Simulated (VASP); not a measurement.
# Ti3Ga (Fm-3m) in VASP: notebook

The runs below take Ti3Ga through single point, with PBEsol.

All numbers are computed with VASP 6.6.1; they aren't measurements. Logs are shortened: lines on timing, memory, paths and dates and some standing lists are left out, and cuts for length are marked.

**1. The cell of the first run**

It takes space group Fm-3m (No. 225, cubic). Conventional cell: a = 6.507 Å, b = 6.507 Å, c = 6.507 Å, α = 90.00°, β = 90.00°, γ = 90.00°. Within 3.7 Å of Ti (site symmetry -43m) lie 10 Ti at 2.82 to 3.25 Å and 4 Ga at 2.82 Å. Within 3.7 Å of Ti (site symmetry m-3m) lie 8 Ti at 2.82 Å and 6 Ga at 3.25 Å. Ga (site symmetry m-3m) has 14 Ti at 2.82 to 3.25 Å within 3.7 Å.

**2. Single point, PBEsol**

INCAR

```
PREC = Accurate
ENCUT = 520
EDIFF = 1E-6
ISMEAR = -1
SIGMA = 0.1
LREAL = F
LASPH = T
NELM = 100
ALGO = Normal
ISIF = 2
LWAVE = F
LCHARG = F
GGA = PS
NBANDS = 32
```

KPOINTS

```
Automatic mesh
0
Gamma
  6 6 6
```

POSCAR

```
Ti3Ga
1.0
    0.0000000000      3.2535662888      3.2535662888
    3.2535662888      0.0000000000      3.2535662888
    3.2535662888      3.2535662888      0.0000000000
Ti Ga
3 1
Direct
    0.7500000000      0.7500000000      0.7500000000
    0.0000000000      0.0000000000      0.0000000000
    0.2500000000      0.2500000000      0.2500000000
    0.5000000000      0.5000000000      0.5000000000
```

Potentials or basis: VASP PAW PBE potentials, release 64 (Ti_sv, Ga_d).

Command:

```bash
$ cat potpaw_PBE.64/Ti_sv/POTCAR potpaw_PBE.64/Ga_d/POTCAR > POTCAR
$ mpirun -np 1 vasp_std > vasp.out
```

OUTCAR:

```text
PREC = Accurate
   ENCUT = 520
   EDIFF = 1E-6
   ISMEAR = -1
   LREAL = F
   LASPH = T
   NELM = 100
   ISIF = 2
   GGA = PS

 ion  position               nearest neighbor table
   1  0.750  0.750  0.750-   4 2.82   4 2.82   4 2.82   2 2.82   4 2.82   2 2.82   2 2.82   2 2.82

   2  0.000  0.000  0.000-   1 2.82   1 2.82   1 2.82   1 2.82   3 2.82   3 2.82   3 2.82   3 2.82

   3  0.250  0.250  0.250-   2 2.82   2 2.82   2 2.82   2 2.82   4 2.82   4 2.82   4 2.82   4 2.82

   4  0.500  0.500  0.500-   3 2.82   3 2.82   3 2.82   1 2.82   3 2.82   1 2.82   1 2.82   1 2.82

  LATTYP: Found a face centered cubic cell.
 ALAT       =     6.5071325776

  Lattice vectors:

 A1 = (   0.0000000000,   3.2535662888,   3.2535662888)
 A2 = (   3.2535662888,   0.0000000000,   3.2535662888)
 A3 = (   3.2535662888,   3.2535662888,   0.0000000000)

Analysis of symmetry for initial positions (statically):
=====================================================================
 Subroutine PRICEL returns:
 Original cell was already a primitive cell.

 Routine SETGRP: Setting up the symmetry group for a
 face centered cubic supercell.

 Subroutine GETGRP returns: Found 48 space group operations
 (whereof 48 operations were pure point group operations)
 out of a pool of 48 trial point group operations.

The static configuration has the point symmetry O_h .

Analysis of symmetry for dynamics (positions and initial velocities):
=====================================================================
 Subroutine PRICEL returns:
 Original cell was already a primitive cell.

 Routine SETGRP: Setting up the symmetry group for a
 face centered cubic supercell.

 Subroutine GETGRP returns: Found 48 space group operations
 (whereof 48 operations were pure point group operations)
 out of a pool of 48 trial point group operations.

The dynamic configuration has the point symmetry O_h .

 Subroutine INISYM returns: Found 48 space group operations
 (whereof 48 operations are pure point group operations),
 and found     1 'primitive' translations

----------------------------------------------------------------------------------------

                                     Primitive cell

  volume of cell :      68.8825

  direct lattice vectors                    reciprocal lattice vectors
     0.000000000  3.253566289  3.253566289    -0.153677520  0.153677520  0.153677520
     3.253566289  0.000000000  3.253566289     0.153677520 -0.153677520  0.153677520
[... 80 lines left out ...]
   EDIFF  = 0.1E-05   stopping-criterion for ELM
   LREAL  =      F    real-space projection
   EDIFFG = 0.1E-04   stopping-criterion for IOM
   NSW    =      0    number of steps for IOM
   IBRION =     -1    ionic relax: 0-MD 1-quasi-New 2-CG
   NFREE  =      0    steps in history (QN), initial steepest desc. (CG)
   ISIF   =      2    stress and relaxation
   ISYM   =      2    0-nonsym 1-usesym 2-fastsym
   POTIM  = 0.5000    time-step for ionic-motion
   TEBEG  =    0.0;   TEEND  =   0.0 temperature during run
   PSTRESS=    0.0 pullay stress
   NELECT =      49.0000    total number of electrons
   NUPDOWN=      -1.0000    fix difference up-down
   EMIN   =  10.00;   EMAX   =-10.00  energy-range for DOS
   EFERMI =   0.00;   METHOD = LEGACY
   ISMEAR =    -1;   SIGMA  =   0.10  broadening in eV -4-tet -1-fermi 0-gaus
   EFERMI_NEDOS =   21; number of points for ismear=-14 and -15
   IALGO  =     38    algorithm
   IMIX   =      4    mixing-type and parameters
     AMIX     =   0.40;   BMIX     =  1.00
     AMIX_MAG =   1.60;   BMIX_MAG =  1.00
  volume/ion in A,a.u.               =      17.22       116.21
  Fermi-wavevector in a.u.,A,eV,Ry     =   1.461405  2.761655 29.058017  2.135704
  Thomas-Fermi vector in A             =   2.577740
   LORBIT       =      0    0 simple, 1 ext, 2 COOP (PROOUT), +10 PAW based schemes
   GGA     = PS    functional components
   LHFCALC =     F    Hartree Fock is set to
   AEXX    =    0.0000 exact exchange contribution
   IVDW    =     0    specifies the selected vdW correction
   LEPSILON=     F    determine dielectric tensor
   LRPA    =     F    only Hartree local field effects (RPA)
 non-spin polarized calculation
  energy-cutoff  :      520.00
  volume of cell :       68.88
 maximum number of plane-waves:      1874
 NGX is ok and might be reduce to    36
   NGX = 17   NGY = 17   NGZ = 17

 number of electron      48.9999985 magnetization

 Free energy of the ion-electron system (eV)
  ---------------------------------------------------
  ext. energy  EPLUGINS =         0.00000000
  ---------------------------------------------------
  free energy    TOTEN  =       -29.12569969 eV

  energy without entropy =      -28.89270758  energy(sigma->0) =      -29.00920364

 E-fermi :   7.5665     XC(G=0): -11.6612

 val. band max:        7.5447364904   @ k =   0.1667   0.0000   0.0000
 cond. band min:       7.5688840530   @ k =  -0.3333   0.1667   0.0000
 fundamental gap:      0.0241475626
 Fermi energy:         7.5664719808

 k-point     1 :       0.0000    0.0000    0.0000
  band No.  band energies     occupation
      1     -48.9243      2.00000
      2     -48.8730      2.00000
      3     -48.5490      2.00000
      4     -25.3043      2.00000
      5     -25.3043      2.00000
      6     -25.3043      2.00000
[... 549 lines left out ...]
     31       9.9393      0.00000
     32      10.0053      0.00000

------------------------ aborting loop because EDIFF is reached ----------------------------------------

  FORCE on cell =-STRESS in cart. coord.  units (eV):
  Direction    XX          YY          ZZ          XY          YZ          ZX
  --------------------------------------------------------------------------------------
  -------------------------------------------------------------------------------------
  Total       -4.0671938     -4.0671938     -4.0671938     -0.0000000      0.0000000      0.0000000
  in kB      -94.6011617    -94.6011617    -94.6011617     -0.0000000      0.0000000      0.0000000
  external PRESSURE =     -94.6011617 kB  Pullay stress =       0.0000000 kB

 VOLUME and BASIS-vectors are now :
 -----------------------------------------------------------------------------
  energy-cutoff  :      520.00
  volume of cell :       68.88
      direct lattice vectors                 reciprocal lattice vectors
     0.000000000  3.253566289  3.253566289    -0.153677520  0.153677520  0.153677520
     3.253566289  0.000000000  3.253566289     0.153677520 -0.153677520  0.153677520
     3.253566289  3.253566289  0.000000000     0.153677520  0.153677520 -0.153677520

 POSITION                                       TOTAL-FORCE (eV/Angst)
 -----------------------------------------------------------------------------------
      4.88035      4.88035      4.88035        -0.000000     -0.000000      0.000000
      0.00000      0.00000      0.00000         0.000000      0.000000     -0.000000
      1.62678      1.62678      1.62678         0.000000      0.000000     -0.000000
      3.25357      3.25357      3.25357         0.000000      0.000000     -0.000000
 -----------------------------------------------------------------------------------
    total drift:                                0.000000      0.000000      0.000000

  FREE ENERGIE OF THE ION-ELECTRON SYSTEM (eV)
  ---------------------------------------------------
  free  energy   TOTEN  =       -29.1256996911 eV

  energy  without entropy=      -28.8927075829  energy(sigma->0) =      -29.00920364
```

OSZICAR:

```text
N       E                     dE             d eps       ncg     rms          rms(c)
DAV:   1     0.541071213592E+03    0.54107E+03   -0.24207E+04  1032   0.221E+03
DAV:   2     0.357772006773E+02   -0.50529E+03   -0.49344E+03  1032   0.575E+02
DAV:   3    -0.263700227295E+02   -0.62147E+02   -0.60332E+02  1544   0.173E+02
DAV:   4    -0.327452310191E+02   -0.63752E+01   -0.62049E+01  1544   0.469E+01
DAV:   5    -0.330747278586E+02   -0.32950E+00   -0.32922E+00  1480   0.930E+00    0.150E+01
DAV:   6    -0.290791742813E+02    0.39956E+01   -0.19493E+01  1304   0.321E+01    0.300E+00
DAV:   7    -0.291194315090E+02   -0.40257E-01   -0.13883E+00  1480   0.786E+00    0.247E+00
DAV:   8    -0.291504889381E+02   -0.31057E-01   -0.27277E-01  1344   0.502E+00    0.197E+00
DAV:   9    -0.291269089015E+02    0.23580E-01   -0.21231E-01  1400   0.525E+00    0.582E-01
DAV:  10    -0.291250456025E+02    0.18633E-02   -0.38709E-02  1408   0.170E+00    0.176E-01
DAV:  11    -0.291255696808E+02   -0.52408E-03   -0.54604E-03  1584   0.488E-01    0.728E-02
DAV:  12    -0.291257070012E+02   -0.13732E-03   -0.46537E-04  1400   0.187E-01    0.223E-02
DAV:  13    -0.291256991464E+02    0.78547E-05   -0.84073E-05  1528   0.655E-02    0.113E-02
DAV:  14    -0.291256996911E+02   -0.54470E-06   -0.43818E-06  1240   0.160E-02
   1 F= -.29125700E+02 E0= -.29009204E+02  d E =-.232992E+00
```

stdout:

```text
POSCAR found type information on POSCAR TiGa
 POSCAR found :  2 types and       4 ions
 scaLAPACK will be used
 -----------------------------------------------------------------------------
|                                                                             |
|                                                                             |
|     You enforced a specific xc type in the INCAR file but a different       |
|     I HOPE YOU KNOW WHAT YOU ARE DOING!                                     |
|                                                                             |
 -----------------------------------------------------------------------------

 LDA part: xc-table for (Slater+PW92), standard interpolation
 POSCAR, INCAR and KPOINTS ok, starting setup
 FFT: planning ... GRIDC
 FFT: planning ... GRID_SOFT
 FFT: planning ... GRID
 WAVECAR not read
 entering main loop
```

It took 58 s on 1 thread of Intel Xeon 8259CL, shared host; peak memory 0.21 GiB.

What came out:

```
Free energy            : -29.1257 eV
Pressure               : -9.5 GPa
Band gap on the k mesh : zero (an odd number of electrons rules out a gap without spin polarisation)
```

Levels at points of the mesh, in eV from the Fermi level:
| k point | band 22 | band 23 | band 24 | band 25 | band 26 | band 27 |
| --- | --- | --- | --- | --- | --- | --- |
| (0.00, 0.00, 0.00) | -1.44 | -1.44 | 0.04 | 0.04 | 0.04 | 2.34 |
| (0.50, 0.00, 0.00) | -0.41 | -0.33 | -0.33 | 0.05 | 0.05 | 0.87 |
| (0.50, 0.50, 0.00) | -0.80 | -0.80 | -0.14 | -0.08 | -0.08 | 1.10 |

Caveat: the cell stands under tension; the PAW data sets were made with another functional, which shifts forces and pressure a little.

**3. Single point, PBEsol**

This run uses another cell than the first one, of 17.66 Å³/atom.

INCAR

```
  PREC = Accurate
  ENCUT = 520
  EDIFF = 1E-6
  ISMEAR = -1
  SIGMA = 0.1
  LREAL = False
  LASPH = True
  NELM = 80
  ALGO = Normal
  ISIF = 2
  LWAVE = False
  LCHARG = False
  GGA = PS
  NBANDS = 32
```

KPOINTS

```
regular mesh
0
Gamma
  6 6 6
```

POSCAR

```
Ti3Ga
1.0
    0.0000000000      3.2807940508      3.2807940508
    3.2807940508      0.0000000000      3.2807940508
    3.2807940508      3.2807940508      0.0000000000
Ti Ga
3 1
Direct
    0.7500000000      0.7500000000      0.7500000000
    0.0000000000      0.0000000000      0.0000000000
    0.2500000000      0.2500000000      0.2500000000
    0.5000000000      0.5000000000      0.5000000000
```

Potentials or basis: VASP PAW PBE potentials, release 64 (Ti_sv, Ga_d).

Command:

```bash
$ cat potpaw_PBE.64/Ti_sv/POTCAR potpaw_PBE.64/Ga_d/POTCAR > POTCAR
$ mpirun -np 1 vasp_std > vasp.out
```

Run time: 73 s. Hardware: 1 thread of Intel Xeon 8259CL, shared host; peak memory 0.21 GiB.

Results (log left out):

```yaml
Free_energy: -29.0128 eV
Pressure: -11.4 GPa
Band_gap_on_the_k_mesh: zero (an odd number of electrons rules out a gap without spin polarisation)
```

Levels at points of the mesh, in eV from the Fermi level:
| k point | band 21 | band 22 | band 23 | band 24 | band 25 | band 26 | band 27 | band 28 |
| --- | --- | --- | --- | --- | --- | --- | --- | --- |
| (0.00, 0.00, 0.00) | -1.73 | -1.38 | -1.38 | 0.04 | 0.04 | 0.04 | 2.27 | 2.27 |
| (0.50, 0.00, 0.00) | -1.87 | -0.40 | -0.32 | -0.32 | 0.04 | 0.04 | 0.82 | 1.05 |
| (0.50, 0.50, 0.00) | -1.71 | -0.80 | -0.80 | -0.12 | -0.07 | -0.07 | 1.05 | 1.05 |

Caveat: the cell stands under tension; the PAW data sets were made with another functional, which shifts forces and pressure a little.
